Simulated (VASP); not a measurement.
# BeB2 (P6/mmm) in VASP: further runs, part 2 of 2

VASP 6.6.1. The steps go on from the part before.

### Step 3. Single point, PBEsol

Contents of INCAR:

```
SYSTEM = BeB2
PREC     = Accurate       ! precision mode
ENCUT    = 520            ! plane-wave cutoff, eV
EDIFF    = 1E-6           ! SCF threshold, eV
ISMEAR   = 1              ! smearing method
SIGMA    = 0.05           ! smearing width, eV
LREAL    = .False.        ! projectors in reciprocal space
LASPH    = .True.         ! aspherical terms in the spheres
NELM     = 60             ! most SCF steps
ALGO     = Normal         ! electronic algorithm
ISIF     = 2              ! what is computed and relaxed
LWAVE    = .False.        ! write WAVECAR
LCHARG   = .True.         ! write CHGCAR
GGA      = PS             ! functional
LELF     = .True.         ! ELF
LVHAR    = .True.       
NBANDS   = 11             ! bands
```

Contents of KPOINTS:

```
Automatic mesh
0
Gamma
  13 13 12
  0 0 0
```

Contents of POSCAR:

```
BeB2
1.0
    2.9296900000      0.0000000000      0.0000000000
   -1.4648450000      2.5371860000      0.0000000000
    0.0000000000      0.0000000000      2.8773350000
Be B
1 2
Direct
    0.0000000000      0.0000000000      0.0000000000
    0.3333333333      0.6666666667      0.5000000000
    0.6666666667      0.3333333333      0.5000000000
```

Potentials or basis: VASP PAW PBE potentials, release 64 (Be, B).

Run with:

```console
> cat potpaw_PBE.64/Be/POTCAR potpaw_PBE.64/B/POTCAR > POTCAR
> mpirun -np 1 vasp_std > vasp.out
```

OUTCAR:

```text
SYSTEM = BeB2
   PREC = Accurate
   ENCUT = 520
   EDIFF = 1E-6
   ISMEAR = 1
   LREAL = .False.
   LASPH = .True.
   NELM = 60
   ISIF = 2
   GGA = PS

 ion  position               nearest neighbor table
   1  0.000  0.000  0.000-   2 2.22   3 2.22   2 2.22   3 2.22   3 2.22   3 2.22   2 2.22   2 2.22
                             3 2.22   3 2.22   2 2.22   2 2.22
   2  0.333  0.667  0.500-   3 1.69   3 1.69   3 1.69   1 2.22   1 2.22   1 2.22   1 2.22   1 2.22
                             1 2.22
   3  0.667  0.333  0.500-   2 1.69   2 1.69   2 1.69   1 2.22   1 2.22   1 2.22   1 2.22   1 2.22
                             1 2.22

  LATTYP: Found a hexagonal cell.
 ALAT       =     2.9296900000
 C/A-ratio  =     0.9821295086

  Lattice vectors:

 A1 = (   2.9296900000,   0.0000000000,   0.0000000000)
 A2 = (  -1.4648450000,   2.5371860000,   0.0000000000)
 A3 = (   0.0000000000,   0.0000000000,   2.8773350000)

Analysis of symmetry for initial positions (statically):
=====================================================================
 Subroutine PRICEL returns:
 Original cell was already a primitive cell.

 Routine SETGRP: Setting up the symmetry group for a
 hexagonal supercell.

 Subroutine GETGRP returns: Found 24 space group operations
 (whereof 24 operations were pure point group operations)
 out of a pool of 24 trial point group operations.

The static configuration has the point symmetry D_6h.

Analysis of symmetry for dynamics (positions and initial velocities):
=====================================================================
 Subroutine PRICEL returns:
 Original cell was already a primitive cell.

 Routine SETGRP: Setting up the symmetry group for a
 hexagonal supercell.

 Subroutine GETGRP returns: Found 24 space group operations
 (whereof 24 operations were pure point group operations)
 out of a pool of 24 trial point group operations.

The dynamic configuration has the point symmetry D_6h.

 Subroutine INISYM returns: Found 24 space group operations
 (whereof 24 operations are pure point group operations),
 and found     1 'primitive' translations

[... 122 lines left out ...]
   LHFCALC =     F    Hartree Fock is set to
   AEXX    =    0.0000 exact exchange contribution
   IVDW    =     0    specifies the selected vdW correction
   LEPSILON=     F    determine dielectric tensor
   LRPA    =     F    only Hartree local field effects (RPA)
 non-spin polarized calculation
 Methfessel and Paxton  Order N= 1 SIGMA  =   0.05
  energy-cutoff  :      520.00
  volume of cell :       21.39
 maximum number of plane-waves:       599
 NGX is ok and might be reduce to    24
   NGX = 11   NGY = 11   NGZ = 11

 number of electron       8.0000000 magnetization

 Free energy of the ion-electron system (eV)
  ---------------------------------------------------
  ext. energy  EPLUGINS =         0.00000000
  ---------------------------------------------------
  free energy    TOTEN  =       -17.75049896 eV

  energy without entropy =      -17.75033410  energy(sigma->0) =      -17.75044401

 E-fermi :   6.9030     XC(G=0): -11.6072

 val. band max:        6.9014119780   @ k =   0.0000   0.0000   0.0833
 cond. band min:       7.0362492632   @ k =   0.3846   0.0000   0.0833
 fundamental gap:      0.1348372852
 Fermi energy:         6.9030230379

 k-point     1 :       0.0000    0.0000    0.0000
  band No.  band energies     occupation
      1      -7.5127      2.00000
      2       4.6775      2.00000
      3       6.8515      2.05609
      4       6.8515      2.05609
      5      10.6384      0.00000
      6      10.6384      0.00000
      7      12.3605      0.00000
      8      16.3994      0.00000
      9      19.3710      0.00000
     10      19.6362      0.00000
     11      22.2231      0.00000
[... 309 lines left out ...]
 k-point    24 :       0.1538    0.0000    0.0833
  band No.  band energies     occupation
      1      -7.0020      2.00000
      2       4.3502      2.00000
      3       4.7281      2.00000
      4       5.5344      2.00000
      5      11.1345      0.00000
      6      12.8910      0.00000
      7      13.7844      0.00000
      8      16.4350      0.00000
      9      18.5702      0.00000
     10      19.8495      0.00000
     11      21.7408      0.00000

 [... further k-points ...]
[... 5 lines left out ...]
  --------------------------------------------------------------------------------------
  -------------------------------------------------------------------------------------
  Total       -0.2132619     -0.2132619     -0.3651812     -0.0000000     -0.0000000      0.0000000
  in kB      -15.9756867    -15.9756871    -27.3561244     -0.0000000     -0.0000000      0.0000000
  external PRESSURE =     -19.7691661 kB  Pullay stress =       0.0000000 kB

 VOLUME and BASIS-vectors are now :
 -----------------------------------------------------------------------------
  energy-cutoff  :      520.00
  volume of cell :       21.39
      direct lattice vectors                 reciprocal lattice vectors
     2.929690000  0.000000000  0.000000000     0.341333042  0.197068721  0.000000000
    -1.464845000  2.537186000  0.000000000     0.000000000  0.394137442  0.000000000
     0.000000000  0.000000000  2.877335000     0.000000000  0.000000000  0.347543821

 POSITION                                       TOTAL-FORCE (eV/Angst)
 -----------------------------------------------------------------------------------
      0.00000      0.00000      0.00000         0.000000      0.000000      0.000000
     -0.00000      1.69146      1.43867         0.000000     -0.000000     -0.000000
      1.46485      0.84573      1.43867        -0.000000      0.000000      0.000000
 -----------------------------------------------------------------------------------
    total drift:                                0.000000     -0.000000      0.000000

  FREE ENERGIE OF THE ION-ELECTRON SYSTEM (eV)
  ---------------------------------------------------
  free  energy   TOTEN  =       -17.7504989633 eV

  energy  without entropy=      -17.7503340960  energy(sigma->0) =      -17.75044401
```

OSZICAR:

```text
N       E                     dE             d eps       ncg     rms          rms(c)
DAV:   1     0.383398687251E+01    0.38340E+01   -0.40457E+03  3242   0.645E+02
DAV:   2    -0.182081677860E+02   -0.22042E+02   -0.20789E+02  4188   0.123E+02
DAV:   3    -0.187899690443E+02   -0.58180E+00   -0.57934E+00  4272   0.158E+01
DAV:   4    -0.187911076754E+02   -0.11386E-02   -0.11384E-02  3836   0.761E-01
DAV:   5    -0.187911102120E+02   -0.25366E-05   -0.25369E-05  4072   0.334E-02    0.518E+00
DAV:   6    -0.178985789848E+02    0.89253E+00   -0.10557E+00  3600   0.530E+00    0.254E+00
DAV:   7    -0.177519371711E+02    0.14664E+00   -0.50141E-01  3787   0.364E+00    0.742E-01
DAV:   8    -0.177518914396E+02    0.45732E-04   -0.25171E-02  3690   0.112E+00    0.180E-01
DAV:   9    -0.177504888892E+02    0.14026E-02   -0.42420E-03  3554   0.323E-01    0.267E-02
DAV:  10    -0.177505018862E+02   -0.12997E-04   -0.94839E-05  3984   0.763E-02    0.119E-02
DAV:  11    -0.177504991031E+02    0.27831E-05   -0.11792E-05  3688   0.187E-02    0.206E-03
DAV:  12    -0.177504989633E+02    0.13979E-06   -0.33917E-07  2040   0.418E-03
   1 F= -.17750499E+02 E0= -.17750444E+02  d E =-.164867E-03
```

stdout:

```text
POSCAR found type information on POSCAR BeB
 POSCAR found :  2 types and       3 ions
 scaLAPACK will be used
 -----------------------------------------------------------------------------
|                                                                             |
|                                                                             |
|     You enforced a specific xc type in the INCAR file but a different       |
|     I HOPE YOU KNOW WHAT YOU ARE DOING!                                     |
|                                                                             |
 -----------------------------------------------------------------------------

 LDA part: xc-table for (Slater+PW92), standard interpolation
 POSCAR, INCAR and KPOINTS ok, starting setup
 FFT: planning ... GRIDC
 FFT: planning ... GRID_SOFT
 FFT: planning ... GRID
 WAVECAR not read
 entering main loop
```

Wall time 9.5 s (1 thread of Intel Xeon 6975P-C (Granite Rapids), shared host); peak memory 0.15 GiB.

Results:

```yaml
Free_energy: -17.7505 eV
Pressure: -2.0 GPa
Band_gap_on_the_k_mesh: none (metal or under the smearing width)
```

Caveat: the PAW data sets were made with another functional, which shifts forces and pressure a little.

### Step 4. Single point, LDA

Contents of INCAR:

```
ALGO = Normal
EDIFF = 1E-6
ENCUT = 520
ISIF = 2
ISMEAR = 1
LASPH = T
LCHARG = F
LREAL = F
LWAVE = F
NBANDS = 11
NELM = 80
PREC = Accurate
SIGMA = 0.05
```

Contents of KPOINTS:

```
k-points
0
Gamma
  13 13 12
```

POSCAR is that of step 3.

Potentials or basis: VASP PAW LDA potentials, release 64 (Be, B).

Run with:

```console
> cat potpaw_LDA.64/Be/POTCAR potpaw_LDA.64/B/POTCAR > POTCAR
> mpirun -np 1 vasp_std > vasp.out
```

OUTCAR:

```text
EDIFF = 1E-6
   ENCUT = 520
   ISIF = 2
   ISMEAR = 1
   LASPH = T
   LREAL = F
   NELM = 80
   PREC = Accurate

 ion  position               nearest neighbor table
   1  0.000  0.000  0.000-   2 2.22   3 2.22   2 2.22   3 2.22   3 2.22   3 2.22   2 2.22   2 2.22
                             3 2.22   3 2.22   2 2.22   2 2.22
   2  0.333  0.667  0.500-   3 1.69   3 1.69   3 1.69   1 2.22   1 2.22   1 2.22   1 2.22   1 2.22
                             1 2.22
   3  0.667  0.333  0.500-   2 1.69   2 1.69   2 1.69   1 2.22   1 2.22   1 2.22   1 2.22   1 2.22
                             1 2.22

  LATTYP: Found a hexagonal cell.
 ALAT       =     2.9296900000
 C/A-ratio  =     0.9821295086

  Lattice vectors:

 A1 = (   2.9296900000,   0.0000000000,   0.0000000000)
 A2 = (  -1.4648450000,   2.5371860000,   0.0000000000)
 A3 = (   0.0000000000,   0.0000000000,   2.8773350000)

Analysis of symmetry for initial positions (statically):
=====================================================================
 Subroutine PRICEL returns:
 Original cell was already a primitive cell.

 Routine SETGRP: Setting up the symmetry group for a
 hexagonal supercell.

 Subroutine GETGRP returns: Found 24 space group operations
 (whereof 24 operations were pure point group operations)
 out of a pool of 24 trial point group operations.

The static configuration has the point symmetry D_6h.

Analysis of symmetry for dynamics (positions and initial velocities):
=====================================================================
 Subroutine PRICEL returns:
 Original cell was already a primitive cell.

 Routine SETGRP: Setting up the symmetry group for a
 hexagonal supercell.

 Subroutine GETGRP returns: Found 24 space group operations
 (whereof 24 operations were pure point group operations)
 out of a pool of 24 trial point group operations.

The dynamic configuration has the point symmetry D_6h.

[... 122 lines left out ...]
  Fermi-wavevector in a.u.,A,eV,Ry     =   1.179551  2.229028 18.930335  1.391340
  Thomas-Fermi vector in A             =   2.315860
   LORBIT       =      0    0 simple, 1 ext, 2 COOP (PROOUT), +10 PAW based schemes
   GGA     = CA    functional components
   LHFCALC =     F    Hartree Fock is set to
   AEXX    =    0.0000 exact exchange contribution
   IVDW    =     0    specifies the selected vdW correction
   LEPSILON=     F    determine dielectric tensor
   LRPA    =     F    only Hartree local field effects (RPA)
 non-spin polarized calculation
 Methfessel and Paxton  Order N= 1 SIGMA  =   0.05
  energy-cutoff  :      520.00
  volume of cell :       21.39
 maximum number of plane-waves:       599
 NGX is ok and might be reduce to    24
   NGX = 11   NGY = 11   NGZ = 11

 number of electron       8.0000000 magnetization

 Free energy of the ion-electron system (eV)
  ---------------------------------------------------
  ext. energy  EPLUGINS =         0.00000000
  ---------------------------------------------------
  free energy    TOTEN  =       -18.76455132 eV

  energy without entropy =      -18.76439918  energy(sigma->0) =      -18.76450061

 E-fermi :   6.9281     XC(G=0): -11.6069

 val. band max:        6.9128664553   @ k =   0.4615   0.0769   0.1667
 cond. band min:       6.9328698940   @ k =   0.3846   0.1538   0.1667
 fundamental gap:      0.0200034388
 Fermi energy:         6.9280990103

 k-point     1 :       0.0000    0.0000    0.0000
  band No.  band energies     occupation
      1      -7.3454      2.00000
      2       4.6806      2.00000
      3       6.8475      2.04507
      4       6.8475      2.04507
      5      10.6177      0.00000
      6      10.6177      0.00000
      7      12.4935      0.00000
      8      16.5335      0.00000
      9      19.2050      0.00000
     10      19.7295      0.00000
     11      21.9496      0.00000
[... 309 lines left out ...]
 k-point    24 :       0.1538    0.0000    0.0833
  band No.  band energies     occupation
      1      -6.8395      2.00000
      2       4.3757      2.00000
      3       4.7575      2.00000
      4       5.5400      2.00000
      5      11.1583      0.00000
      6      12.8416      0.00000
      7      13.8740      0.00000
      8      16.4321      0.00000
      9      18.5337      0.00000
     10      19.7194      0.00000
     11      21.7018      0.00000

 [... further k-points ...]
[... 5 lines left out ...]
  --------------------------------------------------------------------------------------
  -------------------------------------------------------------------------------------
  Total       -1.0128785     -1.0128786     -0.8362679     -0.0000000     -0.0000000      0.0000000
  in kB      -75.8758460    -75.8758481    -62.6457474     -0.0000000     -0.0000000      0.0000000
  external PRESSURE =     -71.4658138 kB  Pullay stress =       0.0000000 kB

 VOLUME and BASIS-vectors are now :
 -----------------------------------------------------------------------------
  energy-cutoff  :      520.00
  volume of cell :       21.39
      direct lattice vectors                 reciprocal lattice vectors
     2.929690000  0.000000000  0.000000000     0.341333042  0.197068721  0.000000000
    -1.464845000  2.537186000  0.000000000     0.000000000  0.394137442  0.000000000
     0.000000000  0.000000000  2.877335000     0.000000000  0.000000000  0.347543821

 POSITION                                       TOTAL-FORCE (eV/Angst)
 -----------------------------------------------------------------------------------
      0.00000      0.00000      0.00000        -0.000000      0.000000      0.000000
     -0.00000      1.69146      1.43867         0.000000     -0.000000      0.000000
      1.46485      0.84573      1.43867        -0.000000      0.000000      0.000000
 -----------------------------------------------------------------------------------
    total drift:                                0.000000     -0.000000      0.000000

  FREE ENERGIE OF THE ION-ELECTRON SYSTEM (eV)
  ---------------------------------------------------
  free  energy   TOTEN  =       -18.7645513185 eV

  energy  without entropy=      -18.7643991823  energy(sigma->0) =      -18.76450061
```

Wall time 8.8 s (1 thread of Intel Xeon 6975P-C (Granite Rapids), shared host); peak memory 0.14 GiB.

What came out:

```yaml
Free_energy: -18.7646 eV
Pressure: -7.1 GPa
Band_gap_on_the_k_mesh: none (metal or under the smearing width)
```

Stress tensor (GPa, compression positive):
```
-7.59  0.00  0.00
 0.00 -7.59  0.00
 0.00  0.00 -6.26
```

Levels at points of the mesh, in eV from the Fermi level:
```
           k point  band 1  band 2  band 3  band 4  band 5  band 6  band 7  band 8  band 9
(0.00, 0.00, 0.00)  -14.27   -2.25   -0.08   -0.08    3.69    3.69    5.57    9.61   12.28
(0.00, 0.00, 0.50)  -12.01   -8.94    0.74    0.74    7.39    7.39    8.33    8.33    8.44
```

### Step 5. The runs side by side

```tsv
level	potentials or basis	gap on the mesh (eV)	pressure (GPa)
BLYP	VASP PAW PBE potentials, release 64 (Be, B)	none	2.5
PBEsol	VASP PAW PBE potentials, release 64 (Be, B)	none	-2.0
LDA	VASP PAW LDA potentials, release 64 (Be, B)	none	-7.1
```

Alike in all rows: task single point; no spin polarisation; cell as given; k mesh 13 × 13 × 12; cutoff (eV) 520; smearing methfessel-paxton 0.05 eV.

Caveats: the PAW data sets were made with another functional, which shifts forces and pressure a little (some runs).

Total energies depend on the potentials used, so only differences within one code and one set of settings carry meaning.
